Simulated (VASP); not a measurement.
# Vibrations of CaF2 (Fluorite): a test of the settings, part 3 of 3

How far do the zone-centre frequencies of CaF2 (Fluorite) depend on the numerical settings? The starting structure is a measured crystal structure from the Crystallography Open Database.

VASP 6.6.1.

Results so far: reference T2g 339.8 cm⁻¹; a 6×6×6 mesh T2g 339.5 cm⁻¹; a cutoff of 400 eV T2g 345.7 cm⁻¹.

### Step 5. Modes with a 14×14×14 mesh

Level of this step: LDA; plane waves and PAW (Ca_sv, F) (VASP).

Against step 2 the input has a 14×14×14 mesh.

The input, INCAR:

```
SYSTEM = CaF2
PREC = Accurate
ENCUT = 520
EDIFF = 1E-08
NELM = 100
ISMEAR = 0
SIGMA = 0.03
LREAL = .FALSE.
ALGO = Normal
GGA = CA
NBANDS = 18
LORBIT = 11
LWAVE = .FALSE.
LCHARG = .FALSE.
KPAR = 8
IBRION = 8
LEPSILON = .TRUE.
LPEAD = .TRUE.
ISIF = 2
```

The input, POSCAR:

```
CaF2
1.0
    0.0000000000      2.6682843243      2.6682843243
    2.6682843243      0.0000000000      2.6682843243
    2.6682843243      2.6682843243      0.0000000000
Ca F
1 2
Direct
    0.0000000000      0.0000000000      0.0000000000
    0.7500000000      0.7500000000      0.7500000000
    0.2500000000      0.2500000000      0.2500000000
```

The input, KPOINTS:

```
Automatic mesh
0
Gamma
14 14 14
0 0 0
```

Potentials, in the order of the species: Ca_sv and F (LDA family, release 64).

Run with:

```
$ mpirun -np 8 vasp_std
```

What it wrote:

```text
[... set-up lines as in an earlier step ...]
 entering main loop
       N       E                     dE             d eps       ncg     rms          rms(c)
DAV:   1     0.215172942098E+03    0.21517E+03   -0.13811E+04  3744   0.137E+03
DAV:   2    -0.965680048500E+01   -0.22483E+03   -0.21975E+03  4540   0.365E+02
DAV:   3    -0.199330498650E+02   -0.10276E+02   -0.10244E+02  4078   0.835E+01
DAV:   4    -0.202846597153E+02   -0.35161E+00   -0.35131E+00  6110   0.123E+01
[...]
DAV:  13    -0.190072016863E+02   -0.11338E-06   -0.12219E-06  4146   0.108E-02    0.222E-03
DAV:  14    -0.190072016079E+02    0.78428E-07   -0.42559E-07  4132   0.476E-03    0.285E-04
DAV:  15    -0.190072016082E+02   -0.27967E-09   -0.46795E-09  2504   0.774E-04
   1 F= -.19007202E+02 E0= -.19007202E+02  d E =-.103993E-35
 Linear response reoptimize wavefunctions to high precision
DAV:   1    -0.190072016081E+02    0.49113E-10   -0.13946E-09  3200   0.383E-04
DAV:   2    -0.190072016082E+02   -0.49567E-10   -0.41510E-10  1948   0.145E-04
 Linear response to external field (no local field effect), progress :
[...]
RMM:  23    -0.404401129660E+00    0.18306E-08   -0.32139E-08 17319   0.133E-04    0.117E-05
 first order change of Fermi-energy  -0.10192E-04
 force on displaced ion       1 direction 1 :  -5.719   0.000   0.000
 Born effective charge ion    1 direction 1 :   2.376   0.000   0.000
 Linear response progress:
  Degree of freedom:   2/  2
       N       E                     dE             d eps       ncg     rms          rms(c)
RMM:   1    -0.535344314731E+00   -0.53534E+00    0.48901E-01 30848   0.448E+00
RMM:   2    -0.522227879542E+00    0.13116E-01   -0.14750E-02 25803   0.929E-01    0.890E-02
RMM:   3    -0.523529434098E+00   -0.13016E-02   -0.14322E-03 31650   0.206E-01    0.459E-02
RMM:   4    -0.525174575031E+00   -0.16451E-02   -0.60754E-04 30922   0.131E-01    0.992E-03
[...]
RMM:  14    -0.525282150037E+00   -0.28779E-07   -0.81890E-09 40935   0.413E-05    0.466E-06
RMM:  15    -0.525282180660E+00   -0.30623E-07    0.82413E-09 40482   0.230E-05    0.163E-06
RMM:  16    -0.525282175731E+00    0.49286E-08    0.13390E-08 39982   0.136E-05    0.143E-06
 first order change of Fermi-energy   0.22738E-04
 force on displaced ion       2 direction 1 :  -5.459   0.000   0.000
 Born effective charge ion    2 direction 1 :  -1.188   0.000   0.000
 Born effective charges drift removed
 Linear response finished
```

Elapsed: 4.9 min, on 8 MPI ranks of AMD EPYC 7R43, shared host; peak memory 6.9 GiB.

From OUTCAR (step 5):

```text
  Total        0.0013640      0.0013640      0.0013640     -0.0000000      0.0000000     -0.0000000
  in kB        0.0575165      0.0575165      0.0575165     -0.0000000      0.0000000     -0.0000000
  external PRESSURE =       0.0575165 kB  Pullay stress =       0.0000000 kB

 POSITION                                       TOTAL-FORCE (eV/Angst)
 -----------------------------------------------------------------------------------
      0.00000      0.00000      0.00000         0.000000     -0.000000     -0.000000
      4.00243      4.00243      4.00243        -0.000000      0.000000     -0.000000
      1.33414      1.33414      1.33414         0.000000     -0.000000      0.000000
 -----------------------------------------------------------------------------------
    total drift:                                0.000000      0.000000      0.000000

 MACROSCOPIC STATIC DIELECTRIC TENSOR (including local field effects in DFT)
 ------------------------------------------------------
           2.359047    -0.000000    -0.000000
          -0.000000     2.359047    -0.000000
           0.000000     0.000000     2.359047
 ------------------------------------------------------

 MACROSCOPIC STATIC DIELECTRIC TENSOR IONIC CONTRIBUTION
 ------------------------------------------------------
           4.706418    -0.000000     0.000000
          -0.000000     4.706418     0.000000
           0.000000     0.000000     4.706418
 ------------------------------------------------------

[... 1 part as in an earlier step ...]

[... 1 further part left out ...]
```

With a 14×14×14 mesh the modes are T2g 339.8, T1u 282.2 cm⁻¹, as with the reference.

### Step 6. Modes with finite displacements

Against step 2 the input has IBRION = 6, NFREE = 2, POTIM = 0.015, no LEPSILON and no LPEAD (also changed: NSW).

INCAR, as its differences from that of step 5:

```diff
@@ -15,5 +15,6 @@
 KPAR = 8
-IBRION = 8
-LEPSILON = .TRUE.
-LPEAD = .TRUE.
+IBRION = 6
+NFREE = 2
+POTIM = 0.015
+NSW = 1
 ISIF = 2
```

POSCAR is that of step 5.

The input, KPOINTS:

```
Automatic mesh
0
Gamma
10 10 10
0 0 0
```

Run with:

```
$ mpirun -np 8 vasp_std
```

What it wrote:

```text
[... set-up lines as in an earlier step ...]
 entering main loop
       N       E                     dE             d eps       ncg     rms          rms(c)
[... 15 cycles as in an earlier step ...]
   1 F= -.19007207E+02 E0= -.19007207E+02  d E =-.240562E-39
[...]
2 F= -.19006563E+02 E0= -.19006563E+02  d E =-.232860E-39
[...]
3 F= -.19006563E+02 E0= -.19006563E+02  d E =-.231854E-39
[...]
4 F= -.19006593E+02 E0= -.19006593E+02  d E =-.271852E-39
[...]
5 F= -.19006593E+02 E0= -.19006593E+02  d E =-.268116E-39
 Finite differences progress:
  Degree of freedom:   2/  2
  Displacement:        2/  2
  Total:               4/  4
```

Run time: 37 s. Hardware: 8 MPI ranks; peak memory 2.1 GiB.

OUTCAR, selected parts (step 6):

```text
  Total        0.0052061      0.0037374      0.0037374      0.0000000     -0.0538566      0.0000000
  in kB        0.2195296      0.1575999      0.1575999      0.0000000     -2.2710314      0.0000000
  external PRESSURE =       0.1782432 kB  Pullay stress =       0.0000000 kB

 POSITION                                       TOTAL-FORCE (eV/Angst)
 -----------------------------------------------------------------------------------
      0.00000      0.00000      0.00000        -0.042829      0.000000      0.000000
      3.98743      4.00243      4.00243         0.081906      0.000000      0.000000
      1.33414      1.33414      1.33414        -0.039077      0.000000      0.000000
 -----------------------------------------------------------------------------------
    total drift:                                0.000007     -0.000000     -0.000001

  FREE ENERGIE OF THE ION-ELECTRON SYSTEM (eV)
  ---------------------------------------------------
  free  energy   TOTEN  =       -19.0065926494 eV

  energy  without entropy=      -19.0065926494  energy(sigma->0) =      -19.00659265

[... 2 parts as in an earlier step ...]

[... 1 further part left out ...]
[key lines of the parts left out:]
E-fermi :  -0.6927
```

The last energy, forces and stress in OUTCAR belong to the last displaced cell, not to that of POSCAR.

With finite displacements the modes are T2g 339.6, T1u 282.2 cm⁻¹; the largest shift is -0.2 cm⁻¹, in T2g, from the reference.

### Step 7. The runs compared

| run | T2g | T1u | method | core minutes |
| --- | --- | --- | --- | --- |
| reference | 339.8 | 282.2 | perturbation theory | 17.2 |
| a 6×6×6 mesh | 339.5 | 282.1 | perturbation theory | 7.33 |
| a cutoff of 400 eV | 345.7 | 284.5 | perturbation theory | 17.2 |
| a 14×14×14 mesh | 339.8 | 282.2 | perturbation theory | 38.9 |
| finite displacements | 339.6 | 282.2 | finite displacements | 4.93 |

Modes are in cm⁻¹, degenerate ones as one, matched between runs by symmetry and order. A number in brackets counts the listed modes of one symmetry from the lowest. The symmetry labels come from an automatic analysis and can be wrong where levels nearly coincide. Core minutes are wall time times ranks of the run shown, on a shared host.

### Step 8. What came out

```json
{
 "T2g, reference": "339.8 cm⁻¹",
 "T1u, reference": "282.2 cm⁻¹",
 "T2g, a 6×6×6 mesh": "339.5 cm⁻¹",
 "T1u, a 6×6×6 mesh": "282.1 cm⁻¹",
 "T2g, a cutoff of 400 eV": "345.7 cm⁻¹",
 "T1u, a cutoff of 400 eV": "284.5 cm⁻¹",
 "T2g, a 14×14×14 mesh": "339.8 cm⁻¹",
 "T1u, a 14×14×14 mesh": "282.2 cm⁻¹",
 "T2g, finite displacements": "339.6 cm⁻¹",
 "T1u, finite displacements": "282.2 cm⁻¹"
}
```

In words: The largest change comes with a cutoff of 400 eV: +5.9 cm⁻¹ in T2g. On finer settings the modes change by less than 0.1 cm⁻¹ with a 14×14×14 mesh. Other changes move the modes by more: -0.3 cm⁻¹ in T2g with a 6×6×6 mesh and +5.9 cm⁻¹ in T2g with a cutoff of 400 eV. The dielectric constants and Born charges in the logs aren't compared here; at a small gap they can be far off, and in a run without a gap they mean nothing. The frequencies are harmonic, and the splitting of polar modes by their long-range field is left out. Further runs on this material are not shown.

[Lines on the potential files, build, host, timing and source positions are cut from VASP's logs without a mark.]

[Logs are printed without paths, hosts, clocks, repeated set-up lines and the standing remarks that a program may print on its own settings, such as how far it seeks lower states.]

[Hosts, paths, dates, database ids (printed as entryN), source tags and the programs' standing remarks are cut or masked in the printed files.]
